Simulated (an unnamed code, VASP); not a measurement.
**Cross-check of ZrS2 between VASP and the unnamed code**

Aim: how closely do two programs agree when they are given the same cell, functional and k mesh? The structure shown comes from an earlier run, which isn't shown and may have moved the atoms alone.

Method: plane waves, with VASP 6.6.1 beside it; LDA, in the unnamed code.

## (1) Set-up

It takes space group P-3m1 (No. 164, trigonal). The conventional cell has a = 3.603 Å, b = 3.603 Å, c = 5.663 Å, α = 90.00°, β = 90.00°, γ = 120.00°. Zr has 6 S at 2.53 Å nearest. Nearest to S lie 3 Zr at 2.53 Å. Farther neighbours and most contacts between anions are not listed.

## (2) the unnamed code: elastic constants, LDA, pair 1

The unnamed code runs on its default PAW (the set named soft_2) files.

Elastic constants are differences of stresses under small strains, so they test the stress and the mesh.

input.yaml reads:

```yaml
crystal:
  lattice:
    - [3.6030204904, 0.0, 0.0]
    - [-1.8015102452, 3.120307275, 0.0]
    - [0.0, 0.0, 5.6633909926]
  atoms:
    - { symbol: Zr, position: [0.0, 0.0, 0.0] }
    - { symbol: S, position: [0.6666666667, 0.3333333333, 0.7446077818] }
    - { symbol: S, position: [0.3333333333, 0.6666666667, 0.2553922182] }
kpoints:
  mp_grid: { grid: [6, 6, 2] }
hamiltonian:
  xc: lda
scf:
  occupations: { method: gaussian, width: 0.02 }
output:
  forces: true
  stress: true
  eigenvalues: true
elastic:
  mode: relaxed_ion
  stencil: two_point
```

Launch:

```sh
dft run input.yaml --threads 4 --pin off --max-ram 8192MiB --backend cpu --events-out ev --progress --plain --runs-dir out
```

Numbers of over 12 decimals in the logs are rounded to 6 here.

Log:

```text
Engine: dft, aarch64-unknown-linux-gnu
Pseudopotentials: kind: paw
Pseudopotential: Zr, paw, valence charge 12, recommended cutoff 420 eV (normal), Zr.paw
Pseudopotential: S, paw, valence charge 6, recommended cutoff 420 eV (normal), S.paw
Functional definition: SPW92
  exchange = slater_x
  correlation = pw_c
Crystal: 3 atoms, lattice volume = 63.671 Å³
Basis set: ecut = 420 eV, 1231 PW (Γ)
Bands: 16, of which v1, the nominal top of the filled ones, is band 12 counted from 1 (11 counted from 0)
Symmetry: 12 space group operations
Space group: P-3m1 (ITA 164), of the structure as read, at distance tolerance 4.0e-5 Å
k-points: 14 of 72
Non-local potential: Zr, projectors of the file, l = 0: 3, l = 1: 2, l = 2: 2, l = 3: 2
Non-local potential: S, projectors of the file, l = 0: 2, l = 1: 2, l = 2: 2
PAW form: soft (Blöchl's): semilocal exchange-correlation on the pseudo side does not see the compensation charge
PAW frozen core: Zr, regenerated for the run's functional, and the local potential with it (the file was generated under x = pbe(κ = 0.804, μ = 0.219515), c = pbe(β = 0.066725))
PAW frozen core: S, regenerated for the run's functional, and the local potential with it (the file was generated under x = pbe(κ = 0.804, μ = 0.219515), c = pbe(β = 0.066725))
PAW one-centre angular grid: Zr, 590 points (default); XC on 64 Gauss nodes
PAW one-centre angular grid: S, 110 points (default); XC on 64 Gauss nodes
Initial density: superposition of atomic densities (neutral atoms: chi_scale 0, normalization atom), corrected by the library's trained network
Initial wavefunctions: pseudopotential atomic-orbital guess
Functional: x = slater, c = lda
SCF iter   1: F=—  HF=-5821.259988 eV  |F-HF|=—  |Δ(HF+E_count)|=         —  Δρ=6.25e-3  dr2=3.35e-2  ethr=1.77e-3  ⟨swp⟩=5.9  Hψ=1230  notcnv=0
preconditioner: auto → Resta (q_TF=auto, 2.319 Å⁻¹)  ε∞=6.6  [insulator: Δε(μ)=0.425 eV  Ē_g=7.873 eV  σ=0.020 eV  W_gap=1.00  n_scr=22 (ndim 8)  ℏωp=18.6 eV  f_vac=0.008  D(μ)=0.00/eV (n_scr^D=0)  ε∞_Penn≈6.6]
SCF iter   2: F=—  HF=-5821.253901 eV  |F-HF|=—  |Δ(HF+E_count)|=   6.09e-3  Δρ=2.91e-3  dr2=2.69e-3  ethr=1.39e-4  ⟨swp⟩=2.0  Hψ=389  notcnv=0
SCF iter   3: F=—  HF=-5821.253448 eV  |F-HF|=—  |Δ(HF+E_count)|=   4.53e-4  Δρ=1.19e-3  dr2=5.75e-4  ethr=1.12e-5  ⟨swp⟩=1.0  Hψ=224  notcnv=0
SCF iter   4: F=—  HF=-5821.253376 eV  |F-HF|=—  |Δ(HF+E_count)|=   7.19e-5  Δρ=1.31e-4  dr2=2.06e-5  ethr=2.40e-6  ⟨swp⟩=1.5  Hψ=268  notcnv=0
SCF iter   5: F=—  HF=-5821.253377 eV  |F-HF|=—  |Δ(HF+E_count)|=   1.36e-6  Δρ=3.57e-5  dr2=1.03e-6  ethr=8.58e-8  ⟨swp⟩=2.4  Hψ=340  notcnv=0
SCF iter   6: F=—  HF=-5821.253374 eV  |F-HF|=—  |Δ(HF+E_count)|=   3.25e-6  Δρ=5.44e-6  dr2=2.75e-8  ethr=4.28e-9  ⟨swp⟩=2.0  Hψ=329  notcnv=0
SCF iter   7: F=—  HF=-5821.253374 eV  |F-HF|=—  |Δ(HF+E_count)|=   8.61e-9  Δρ=1.04e-6  dr2=1.01e-9  ethr=1.15e-10  ⟨swp⟩=2.3  Hψ=332  notcnv=0
SCF iter   8: F=—  HF=-5821.253374 eV  |F-HF|=—  |Δ(HF+E_count)|=  2.98e-10  Δρ=2.33e-7  dr2=4.09e-11  ethr=4.22e-12  ⟨swp⟩=2.5  Hψ=358  notcnv=0
SCF iter   9: F=—  HF=-5821.253374 eV  |F-HF|=—  |Δ(HF+E_count)|=  5.46e-12  Δρ=4.94e-8  dr2=1.93e-12  ethr=1.71e-13 (applied; sched 1.00e-12)  ⟨swp⟩=2.1  Hψ=333  notcnv=0
SCF iter  10: F=-5821.253374 eV  HF=-5821.253374 eV  |F-HF|=1.82e-12  |Δ(HF+E_count)|=  9.09e-13  Δρ=7.86e-9  dr2=4.63e-14  ethr=1.00e-12  ⟨swp⟩=3.0  Hψ=887  notcnv=0
SCF 1 converged in 10 iterations: F = -5821.253374 eV  dr2 = 4.63e-14
  greatest PAW one-centre occupation: 0.997 electrons in one spin orbital (limit 2), on the Zr atom at site 0 (counted from 0), in its partial waves of l = 0
relax step   1: F+E_penalty+E_count = -5821.25337419 eV  Δ(F+E_penalty+E_count) = +0.000e0 eV  max|allowed force component| = 9.600e-5 eV/Å  Δτ_max = 0.0000 Å  (10 SCF iters, accepted)
[...]
relax step   1: F+E_penalty+E_count = -5821.25329969 eV  Δ(F+E_penalty+E_count) = +0.000e0 eV  max|allowed force component| = 2.137e-2 eV/Å  Δτ_max = 0.0000 Å  (9 SCF iters, accepted)
[...]
relax step   2: F+E_penalty+E_count = -5821.25335926 eV  Δ(F+E_penalty+E_count) = -5.957e-5 eV  max|allowed force component| = 1.885e-4 eV/Å  Δτ_max = 0.0028 Å  (8 SCF iters, accepted)
[...]
relax step   3: F+E_penalty+E_count = -5821.25335926 eV  Δ(F+E_penalty+E_count) = -3.889e-9 eV  max|allowed force component| = 7.237e-7 eV/Å  Δτ_max = 0.0000 Å  (5 SCF iters, accepted)
iter 1 solved again at ethr=1.00e-12 eV; its pass at ethr=3.10e-3 eV (dr2=4.51e-14 eV) is discarded
SCF iter   1: F=—  HF=-5821.253359 eV  |F-HF|=—  |Δ(HF+E_count)|=         —  Δρ=6.47e-9  dr2=3.49e-14  ethr=1.00e-12  ⟨swp⟩=1.1  Hψ=2346  notcnv=0
SCF iter   2: F=-5821.253359 eV  HF=-5821.253359 eV  |F-HF|=9.09e-13  |Δ(HF+E_count)|=  9.09e-13  Δρ=4.26e-9  dr2=1.61e-14  ethr=1.00e-12  ⟨swp⟩=4.2  Hψ=1463  notcnv=0
SCF 29 converged in 2 iterations: F = -5821.253359 eV  dr2 = 1.61e-14
SCF converged after 9 iterations
Free energy (F): -5821.253374 eV
Harris-Foulkes:  -5821.253374 eV  (|F-HF|=1.82e-12)
Internal energy: -5821.253374 eV  (E = F + TS)
E sigma→0 (E₀):  -5821.253374 eV
Fermi energy:    8.217294 eV
--- Per-component energies (eV) ---
  E_band       = -148.681666
  E_kinetic    = 549.911831
  E_local      = -1214.188737  (includes V_loc(G=0)·N_el)
  E_nonlocal   = 141.001208
  E_hartree    = 418.210077
  E_xc         = -354.595543
  E_vxc        = -368.107003  (∫ρ·V_xc dr)
  E_paw        = -3986.181321  (= ΣΔE_a)
  E_vpaw       = -93.719143  (= ΣTr[D̂ρ^β])
  E_aug_tail   = 0.000024  (compensation charges beyond the density's cutoff)
  E_ewald      = -1376.087710
  E_core_change = 0.676796  (= ΣΔE_core)
  E_smearing   = -0.000000  (= −TS)
  E_closure    = 0.000000  (closes the sum)
  Σ components = -5821.253374   (vs F -5821.253374, Δ=0.00e0)
--- Forces (eV/Å), atoms counted from 1 ---
  atom   1  Zr     0.00000000     0.00000000     0.00000000
  atom   2  S      0.00000000     0.00000000     0.00000002
  atom   3  S      0.00000000    -0.00000000    -0.00000002
  max |Σ_I F_I| component: 0.00e0 eV/Å
--- Stress (GPa, compression-positive) ---
       -0.003428       0.000000      -0.000000
        0.000000      -0.003428      -0.000000
       -0.000000      -0.000000      -0.003778
  P = ⅓ Tr σ = -0.0035 GPa (-0.035 kbar)
--- Band table (eV; the first three rows and the last of 14) ---
  k-point 0: bands = [... 8 lower, 4.8694, 7.7341, 7.7341, 7.9721, 9.2568, 9.2568, 9.9779, 12.6434]
  k-point 1: bands = [... 8 lower, 4.9326, 5.6434, 7.5121, 7.5121, 9.1975, 9.1975, 10.4379, 13.2424]
  k-point 2: bands = [... 8 lower, 5.0413, 6.1480, 7.0550, 7.7585, 9.2634, 10.0170, 10.3222, 12.4090]
  k-point 13: bands = [... 8 lower, 4.6165, 5.4968, 5.9144, 5.9144, 10.0947, 10.5532, 10.5532, 13.6270]
--- Elastic constants: 3 strain directions × 2 members + reference (group order 12) ---
  dense FFT box of the reference and of every strained cell: 25×25×40
  strains applied: 11, 33, 23; error gains: componentwise 1.00 (the most a stress slope's error grows in a printed constant), spectral 1.41 (1 for all six strains in a standard setting)
  reference relaxed by the batch: 3 steps; max|allowed force component| 9.60e-5 eV/Å at the deck's positions, 1.84e-8 at the last accepted step, 2.25e-8 by the solve of record
  largest displacement 8.0e-6 Å; the constants are those of the deck's cell at these positions:
  atoms:
    - { symbol: Zr, position: [0, 0, 0.0] }
    - { symbol: S, position: [0.666667, 0.333333, 0.744606] }
    - { symbol: S, position: [0.333333, 0.666667, 0.255394] }
  C = ∂σ_k/∂η_j (tension-positive GPa; Voigt order 11 22 33 23 13 12):
       144.199     29.119      7.949     -2.273     -0.000      0.000
        29.119    144.199      7.949      2.273     -0.000      0.000
         7.930      7.930     44.606     -0.000     -0.000     -0.000
        -2.276      2.276      0.000     11.537      0.000     -0.000
         0.000      0.000      0.000      0.000     11.537     -2.276
        -0.000      0.000      0.000     -0.000     -2.273     57.540
  reference stress σ⁰ (GPa):      0.003      0.003      0.004      0.000      0.000     -0.000
  C* (energy form; C + prestress term) asymmetry max|C*_kj − C*_jk| = 1.859e-2 GPa — a small one proves nothing (zero by symmetry where the batch's group is 432, −43m or m−3m); a large one is finite-difference/SCF noise where every solve meets its electron count
  moduli (Voigt/Reuss/Hill, GPa): K = 47.00/32.95/39.98   G = 35.32/20.26/27.79   E = 67.69   ν = 0.218
  mechanically stable: yes (min eigenvalue of sym C = 11.42 GPa)
  strain η (Voigt 11):  stress-route row diagonal C_11 = 144.20 GPa, energy-path curvature d²(F+E_count+ΔE)/dδ²/Ω₀ = 144.12 GPa
         δ    σ_11 (GPa)             F (eV)   n_scf  n_hpsi   n_pw
    -2.000e-3      -0.2867       -5821.2532579       2    4162   1256   relax 4 steps, max|allowed force component| 9.32e-6 eV/Å
     2.000e-3       0.2901       -5821.2532485       2    4174   1268   relax 3 steps, max|allowed force component| 1.12e-6 eV/Å
  strain η (Voigt 33):  stress-route row diagonal C_33 = 44.61 GPa, energy-path curvature d²(F+E_count+ΔE)/dδ²/Ω₀ = 44.47 GPa
         δ    σ_33 (GPa)             F (eV)   n_scf  n_hpsi   n_pw
    -2.000e-3      -0.0874       -5821.2533352       2    2233   1252   relax 3 steps, max|allowed force component| 6.62e-8 eV/Å
     2.000e-3       0.0911       -5821.2533280       2    2226   1266   relax 3 steps, max|allowed force component| 1.72e-7 eV/Å
  strain η (Voigt 23):  stress-route row diagonal C_44 = 11.54 GPa, energy-path curvature d²(F+E_count+ΔE)/dδ²/Ω₀ = 11.49 GPa
         δ    σ_23 (GPa)             F (eV)   n_scf  n_hpsi   n_pw
    -2.000e-3      -0.0232       -5821.2533584       2    4188   1256   relax 3 steps, max|allowed force component| 3.37e-5 eV/Å
     2.000e-3       0.0230       -5821.2533593       2    4189   1256   relax 3 steps, max|allowed force component| 7.24e-7 eV/Å
```

It took 10 s on 4 threads of Arm Neoverse V2, shared host; peak memory 0.36 GiB.

The column dr2 measures how far the density is from self-consistency, as an energy; F and HF (Harris–Foulkes) agree once it is small.

(Continued in part 2 of 3.)

[Lines on the potential files, build, host, timing and source positions are cut from VASP's logs without a mark.]

[Logs are printed without paths, hosts, clocks, repeated set-up lines and the standing remarks that a program may print on its own settings, such as how far it seeks lower states.]

[Hosts, paths, dates, database ids (printed as entryN), source tags and the programs' standing remarks are cut or masked in the printed files.]

[VASP runs that did not converge can be left out without a line of their own.]
